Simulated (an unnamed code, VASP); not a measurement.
# ZnS in two plane-wave programs, part 2 of 2

One calculation is typed for both programs; each brings its own data sets. How far apart do they land? The structure shown comes from an earlier run, which isn't shown and may have moved the atoms alone.

VASP 6.6.1 and the unnamed code.

So far: The starting structure; the unnamed code: elastic constants, LDA.

## (3) VASP: elastic constants, LDA

Level of this step: LDA; plane waves and PAW (Zn, S) (VASP).

The same cell, functional (in two slightly different forms) and mesh now go to VASP, with its own data sets.

Lines of VASP's logs that name or quote its potential files are left out.

INCAR

```
SYSTEM = ZnS
PREC = Accurate
ENCUT = 500
EDIFF = 1E-08
NELM = 120
ISMEAR = 0
SIGMA = 0.01
LREAL = .FALSE.
ALGO = Normal
GGA = CA
NBANDS = 15
LORBIT = 11
LWAVE = .FALSE.
LCHARG = .FALSE.
ISIF = 3
IBRION = 6
NFREE = 2
POTIM = 0.015
NSW = 1
LASPH = .TRUE.
GGA_COMPAT = .FALSE.
EFERMI = MIDGAP
KPAR = 2
```

POSCAR

```
ZnS
1.0
   -2.6475848952      0.0000000000      2.6475848952
    0.0000000000      2.6475848952      2.6475848952
   -2.6475848952      2.6475848952      0.0000000000
Zn S
1 1
Direct
    0.2500000000      0.2500000000      0.2500000000
    0.0000000000      0.0000000000      0.0000000000
```

KPOINTS

```
Automatic mesh
0
Gamma
12 12 12
0 0 0
```

Potentials, in the order of the species: Zn and S (LDA family, release 64).

Command:

```bash
> mpirun -np 2 vasp_std
```

Output:

```text
[banner, memory and clock lines left out]
running    2 mpi-ranks, on    1 nodes
 distrk:  each k-point on    1 cores,    2 groups
 distr:  one band on    1 cores,    1 groups

 POSCAR found type information on POSCAR ZnS
 POSCAR found :  2 types and       2 ions
 LDA part: xc-table for (Slater(with rela. corr.)+CA(PZ))
 , standard interpolation
 POSCAR, INCAR and KPOINTS ok, starting setup
 FFT: planning ... GRIDC
 FFT: planning ... GRID_SOFT
 FFT: planning ... GRID
 WAVECAR not read
 entering main loop
       N       E                     dE             d eps       ncg     rms          rms(c)
DAV:   1     0.814458343824E+02    0.81446E+02   -0.84946E+03  2160   0.141E+03
DAV:   2    -0.328226695881E+01   -0.84728E+02   -0.79612E+02  2398   0.268E+02
DAV:   3    -0.859014750295E+01   -0.53079E+01   -0.52794E+01  2797   0.639E+01
DAV:   4    -0.864549798946E+01   -0.55350E-01   -0.55332E-01  2510   0.677E+00
DAV:   5    -0.864612571232E+01   -0.62772E-03   -0.62769E-03  2832   0.701E-01    0.768E+00
DAV:   6    -0.824396687577E+01    0.40216E+00   -0.80723E-01  3220   0.339E+01    0.588E+00
DAV:   7    -0.821440709430E+01    0.29560E-01   -0.25399E-01  2594   0.541E+00    0.280E+00
DAV:   8    -0.820826695957E+01    0.61401E-02   -0.57840E-03  3202   0.134E+00    0.641E-01
DAV:   9    -0.820770941615E+01    0.55754E-03   -0.12357E-03  2454   0.270E-01    0.805E-02
DAV:  10    -0.820772464569E+01   -0.15230E-04   -0.88103E-05  2727   0.892E-02    0.242E-02
DAV:  11    -0.820772150215E+01    0.31435E-05   -0.10856E-05  3352   0.719E-02    0.448E-03
DAV:  12    -0.820772161826E+01   -0.11611E-06   -0.12642E-06  2587   0.129E-02    0.191E-03
DAV:  13    -0.820772162433E+01   -0.60761E-08   -0.56859E-08  2790   0.237E-03
   1 F= -.82077216E+01 E0= -.82077216E+01  d E =0.000000E+00
[... from here on, the cycles between the ionic steps are left out ...]
   2 F= -.82058071E+01 E0= -.82058071E+01  d E =0.000000E+00
   3 F= -.82034621E+01 E0= -.82034621E+01  d E =0.000000E+00
  10 F= -.82055814E+01 E0= -.82055814E+01  d E =0.000000E+00
  11 F= -.82055814E+01 E0= -.82055814E+01  d E =0.000000E+00
  12 F= -.82055814E+01 E0= -.82055814E+01  d E =0.000000E+00
  13 F= -.82055814E+01 E0= -.82055814E+01  d E =0.000000E+00
  14 F= -.82069478E+01 E0= -.82069478E+01  d E =0.000000E+00
  15 F= -.82069478E+01 E0= -.82069478E+01  d E =0.000000E+00
  16 F= -.82069578E+01 E0= -.82069578E+01  d E =0.000000E+00
 Finite differences progress:
  Degree of freedom:   8/  8
  Displacement:        1/  2
  Total:              15/ 16
 bond charge predicted
       N       E                     dE             d eps       ncg     rms          rms(c)
DAV:   1    -0.820369030739E+01    0.32675E-02   -0.49307E-01  8435   0.359E+00    0.309E-01
DAV:   2    -0.820711550491E+01   -0.34252E-02   -0.37488E-02  9695   0.137E+00    0.119E-01
DAV:   3    -0.820698330358E+01    0.13220E-03   -0.34393E-04 10514   0.163E-01    0.615E-02
DAV:   4    -0.820695853376E+01    0.24770E-04   -0.12192E-04  9898   0.855E-02    0.149E-02
DAV:   5    -0.820695850824E+01    0.25518E-07   -0.33618E-05  9485   0.478E-02    0.166E-02
DAV:   6    -0.820695773480E+01    0.77344E-06   -0.29516E-06  9821   0.146E-02    0.876E-03
DAV:   7    -0.820695780555E+01   -0.70745E-07   -0.59069E-07 10550   0.561E-03    0.254E-03
DAV:   8    -0.820695774493E+01    0.60619E-07   -0.13722E-07 10018   0.271E-03    0.133E-03
DAV:   9    -0.820695774580E+01   -0.87107E-09   -0.20916E-08  8731   0.958E-04
  17 F= -.82069577E+01 E0= -.82069577E+01  d E =0.000000E+00
 Finite differences progress:
  Degree of freedom:   8/  8
  Displacement:        2/  2
  Total:              16/ 16
```

From OUTCAR (step 3):

```text
ion  position               nearest neighbor table
   1  0.250  0.250  0.250-   2 2.29   2 2.29   2 2.29   2 2.29
   2  0.000  0.000  0.000-   1 2.29   1 2.29   1 2.29   1 2.29

  LATTYP: Found a face centered cubic cell.
 ALAT       =     5.2951697904

 Subroutine GETGRP returns: Found 24 space group operations
 (whereof 24 operations were pure point group operations)

The static configuration has the point symmetry T_d .

 Found     72 irreducible k-points:

   k-points           NKPTS =     72   k-points in BZ     NKDIM =     72   number of bands    NBANDS=     15

   dimension x,y,z NGX =    28 NGY =   28 NGZ =   28
   dimension x,y,z NGXF=    56 NGYF=   56 NGZF=   56

   ENCUT  =  500.0 eV  36.75 Ry    6.06 a.u.   6.83  6.83  6.83*2*pi/ulx,y,z

   NELECT =      18.0000    total number of electrons

 k-points in reciprocal lattice and weights: Automatic mesh
   0.00000000  0.00000000  0.00000000       0.001
   0.08333333  0.00000000  0.00000000       0.005
   0.16666667  0.00000000  0.00000000       0.005
   0.25000000  0.00000000  0.00000000       0.005
   0.33333333  0.00000000  0.00000000       0.005
   0.41666667  0.00000000  0.00000000       0.005
   0.50000000  0.00000000  0.00000000       0.002
   0.08333333  0.08333333  0.00000000       0.003
   0.16666667  0.08333333  0.00000000       0.014
[...]
-0.33333333  0.50000000  0.16666667       0.007
  -0.25000000  0.50000000  0.25000000       0.003

 average (electrostatic) potential at core
       1 -37.0408       2 -88.7498

 E-fermi :   3.6116

 k-point     1 :       0.0000    0.0000    0.0000
  band No.  band energies     occupation
    ...
      5      -3.6844      2.00000
      6      -3.6842      2.00000
      7       2.5084      2.00000
      8       2.5230      2.00000
      9       2.5358      2.00000
     10       4.6873      0.00000
     11       8.7235      0.00000
     12       8.7306      0.00000
     13       8.7394      0.00000
     14      14.3495      0.00000
    ...

 k-point     2 :       0.0833    0.0000    0.0000
  band No.  band energies     occupation
    ...
      5      -3.6855      2.00000
      6      -3.6853      2.00000
      7       1.8970      2.00000
      8       2.4298      2.00000
      9       2.4509      2.00000
     10       5.1716      0.00000
     11       8.6613      0.00000
     12       8.8582      0.00000
     13       8.8738      0.00000
     14      13.9672      0.00000
    ...

 k-point     3 :       0.1667    0.0000    0.0000
  band No.  band energies     occupation
    ...
      5      -3.6868      2.00000
      6      -3.6861      2.00000
      7       0.7192      2.00000
      8       2.2287      2.00000
      9       2.2550      2.00000
     10       5.7931      0.00000
     11       8.7746      0.00000
     12       9.1502      0.00000
     13       9.1810      0.00000
     14      13.4734      0.00000
    ...

  Total        0.0762261      0.0785256      0.0785256      0.0000000      0.1032794      0.0000000
  in kB        3.2902944      3.3895490      3.3895490      0.0000000      4.4580488      0.0000000
  external PRESSURE =       3.3564642 kB  Pullay stress =       0.0000000 kB

  energy-cutoff  :      500.00
  volume of cell :       37.12
      direct lattice vectors                 reciprocal lattice vectors
    -2.647584895  0.000000000  2.647584895    -0.188851357 -0.188851357  0.188851357
     0.000000000  2.647584895  2.647584895     0.188851357  0.188851357  0.188851357
    -2.647584895  2.647584895  0.000000000    -0.188851357  0.188851357 -0.188851357

 POSITION                                       TOTAL-FORCE (eV/Angst)
 -----------------------------------------------------------------------------------
     -1.32379      1.32379      1.32379        -0.101762      0.000000      0.000000
     -0.01500      0.00000      0.00000         0.101762      0.000000      0.000000
 -----------------------------------------------------------------------------------
    total drift:                                0.000140     -0.000001     -0.000001

  FREE ENERGIE OF THE ION-ELECTRON SYSTEM (eV)
  ---------------------------------------------------
  free  energy   TOTEN  =        -8.2069577458 eV

  energy  without entropy=       -8.2069577458  energy(sigma->0) =       -8.20695775

  SYMMETRIZED ELASTIC MODULI (kBar)
 Direction    XX          YY          ZZ          XY          YZ          ZX
 --------------------------------------------------------------------------------
 XX        1179.7180    726.7449    726.7449      0.0000      0.0000      0.0000
 YY         726.7449   1179.7180    726.7449      0.0000     -0.0000     -0.0000
 ZZ         726.7449    726.7449   1179.7180     -0.0000      0.0000      0.0000
 XY           0.0000      0.0000     -0.0000    822.9839      0.0000      0.0000
 YZ           0.0000     -0.0000      0.0000      0.0000    822.9839      0.0000
 ZX           0.0000     -0.0000      0.0000      0.0000      0.0000    822.9839
 --------------------------------------------------------------------------------

 Eigenvectors and eigenvalues of the dynamical matrix
 ----------------------------------------------------

   1 f  =    8.784752 THz    55.196223 2PiTHz  293.027778 cm-1    36.330798 meV
             X         Y         Z           dx          dy          dz
     -1.323792  1.323792  1.323792     0.574435    0.000000    0.000000
      0.000000  0.000000  0.000000    -0.818551    0.000000    0.000000

   2 f  =    8.784752 THz    55.196223 2PiTHz  293.027778 cm-1    36.330798 meV
             X         Y         Z           dx          dy          dz
     -1.323792  1.323792  1.323792     0.000000   -0.574435    0.000000
      0.000000  0.000000  0.000000     0.000000    0.818551    0.000000

   3 f  =    8.784752 THz    55.196223 2PiTHz  293.027778 cm-1    36.330798 meV
             X         Y         Z           dx          dy          dz
     -1.323792  1.323792  1.323792     0.000000    0.000000   -0.574435
      0.000000  0.000000  0.000000     0.000000    0.000000    0.818551

   4 f/i=    0.008826 THz     0.055455 2PiTHz    0.294402 cm-1     0.036501 meV
             X         Y         Z           dx          dy          dz
     -1.323792  1.323792  1.323792    -0.816057    0.063838    0.000000
      0.000000  0.000000  0.000000    -0.572685    0.044799    0.000000

   5 f/i=    0.008826 THz     0.055455 2PiTHz    0.294402 cm-1     0.036501 meV
             X         Y         Z           dx          dy          dz
     -1.323792  1.323792  1.323792     0.000000    0.000000    0.818551
      0.000000  0.000000  0.000000     0.000000    0.000000    0.574435

   6 f/i=    0.008826 THz     0.055455 2PiTHz    0.294402 cm-1     0.036501 meV
             X         Y         Z           dx          dy          dz
     -1.323792  1.323792  1.323792     0.063838    0.816057    0.000000
      0.000000  0.000000  0.000000     0.044799    0.572685    0.000000

 ELASTIC MODULI CONTR FROM IONIC RELAXATION (kBar)
 Direction    XX          YY          ZZ          XY          YZ          ZX
 --------------------------------------------------------------------------------
 XX          -0.0000      0.0000      0.0000      0.0000      0.0000      0.0000
 YY           0.0000     -0.0000      0.0000      0.0000      0.0000      0.0000
 ZZ           0.0000      0.0000     -0.0000      0.0000      0.0000      0.0000
 XY           0.0000      0.0000      0.0000   -300.5492      0.0000      0.0000
 YZ           0.0000      0.0000      0.0000      0.0000   -300.5492      0.0000
 ZX           0.0000      0.0000      0.0000      0.0000      0.0000   -300.5492
 --------------------------------------------------------------------------------

 TOTAL ELASTIC MODULI (kBar)
 Direction    XX          YY          ZZ          XY          YZ          ZX
 --------------------------------------------------------------------------------
 XX        1179.7180    726.7449    726.7449      0.0000      0.0000      0.0000
 YY         726.7449   1179.7180    726.7449      0.0000     -0.0000     -0.0000
 ZZ         726.7449    726.7449   1179.7180     -0.0000      0.0000      0.0000
 XY           0.0000      0.0000     -0.0000    522.4347      0.0000      0.0000
 YZ           0.0000     -0.0000      0.0000      0.0000    522.4347      0.0000
 ZX           0.0000     -0.0000      0.0000      0.0000      0.0000    522.4347
 --------------------------------------------------------------------------------

 total charge
# of ion       s       p       d       tot
------------------------------------------
    1        0.550   0.542   9.806  10.898
    2        1.312   2.444   0.000   3.756
--------------------------------------------------
tot          1.862   2.986   9.806  14.655

[... 3 further parts left out ...]
```

CONTCAR:

```
ZnS
   1.00000000000000
    -2.6475848952000001    0.0000000000000000    2.6475848952000001
     0.0000000000000000    2.6475848952000001    2.6475848952000001
    -2.6475848952000001    2.6475848952000001    0.0000000000000000
  Zn              S
     1     1
Direct
     0.2500000000000000    0.2500000000000000    0.2500000000000000
     0.0028327703536900   -0.0028327703536900    0.0028327703536900
```

The last energy, forces, stress and levels in OUTCAR belong to the last displaced cell, not to the cell of POSCAR.

Levels, forces or a CONTCAR printed for this step are those of its last displaced cell, not of the structure at rest.

## (4) Differences

Known differences besides the potentials themselves: the two LDA forms differ slightly; fixed occupations in the unnamed code, narrow Gaussian smearing in VASP; the data sets hold 26 valence electrons in the unnamed code (on norm-conserving files, of PseudoDojo where its log says so) and 18 in VASP; the cutoff is 1387.78 eV in the unnamed code and 500 eV in VASP; VASP's log shows a relativistic correction to its local exchange, the unnamed code's none; VASP takes each elastic constant from one size of strain, the unnamed code from those that its log lists. Total energies have different zeros and are not compared.

Both answers:

```csv
quantity,unnamed code,VASP,difference
C11 (GPa),116.8,118.0,-0.97 %
C22 (GPa),116.8,118.0,-0.97 %
C33 (GPa),116.8,118.0,-0.97 %
C12 (GPa),71.5,72.7,-1.68 %
C13 (GPa),71.5,72.7,-1.68 %
C23 (GPa),71.5,72.7,-1.68 %
C44 (GPa),52.0,52.2,-0.41 %
C55 (GPa),52.0,52.2,-0.41 %
C66 (GPa),52.0,52.2,-0.41 %
```

## (5) Outcome

| Quantity | Value |
| --- | --- |
| difference in C12 (elastic constants, LDA) | -1.7 % |

In words: The difference in C12 is -1.7 % (elastic constants, LDA), within the 5 % picked in this series as the mark of a large difference. The data sets hold unlike numbers of valence electrons (26 in the unnamed code and 18 in VASP), so part of the differences may come from the potentials. How closely two codes agree says nothing of how well the functional describes the real material.

[Lines on the potential files, build, host, timing and source positions are cut from VASP's logs without a mark.]

[Logs are printed without paths, hosts, clocks, repeated set-up lines and the standing remarks that a program may print on its own settings, such as how far it seeks lower states.]

[Hosts, paths, dates, database ids (printed as entryN), source tags and the programs' standing remarks are cut or masked in the printed files.]

[VASP runs that did not converge can be left out without a line of their own.]
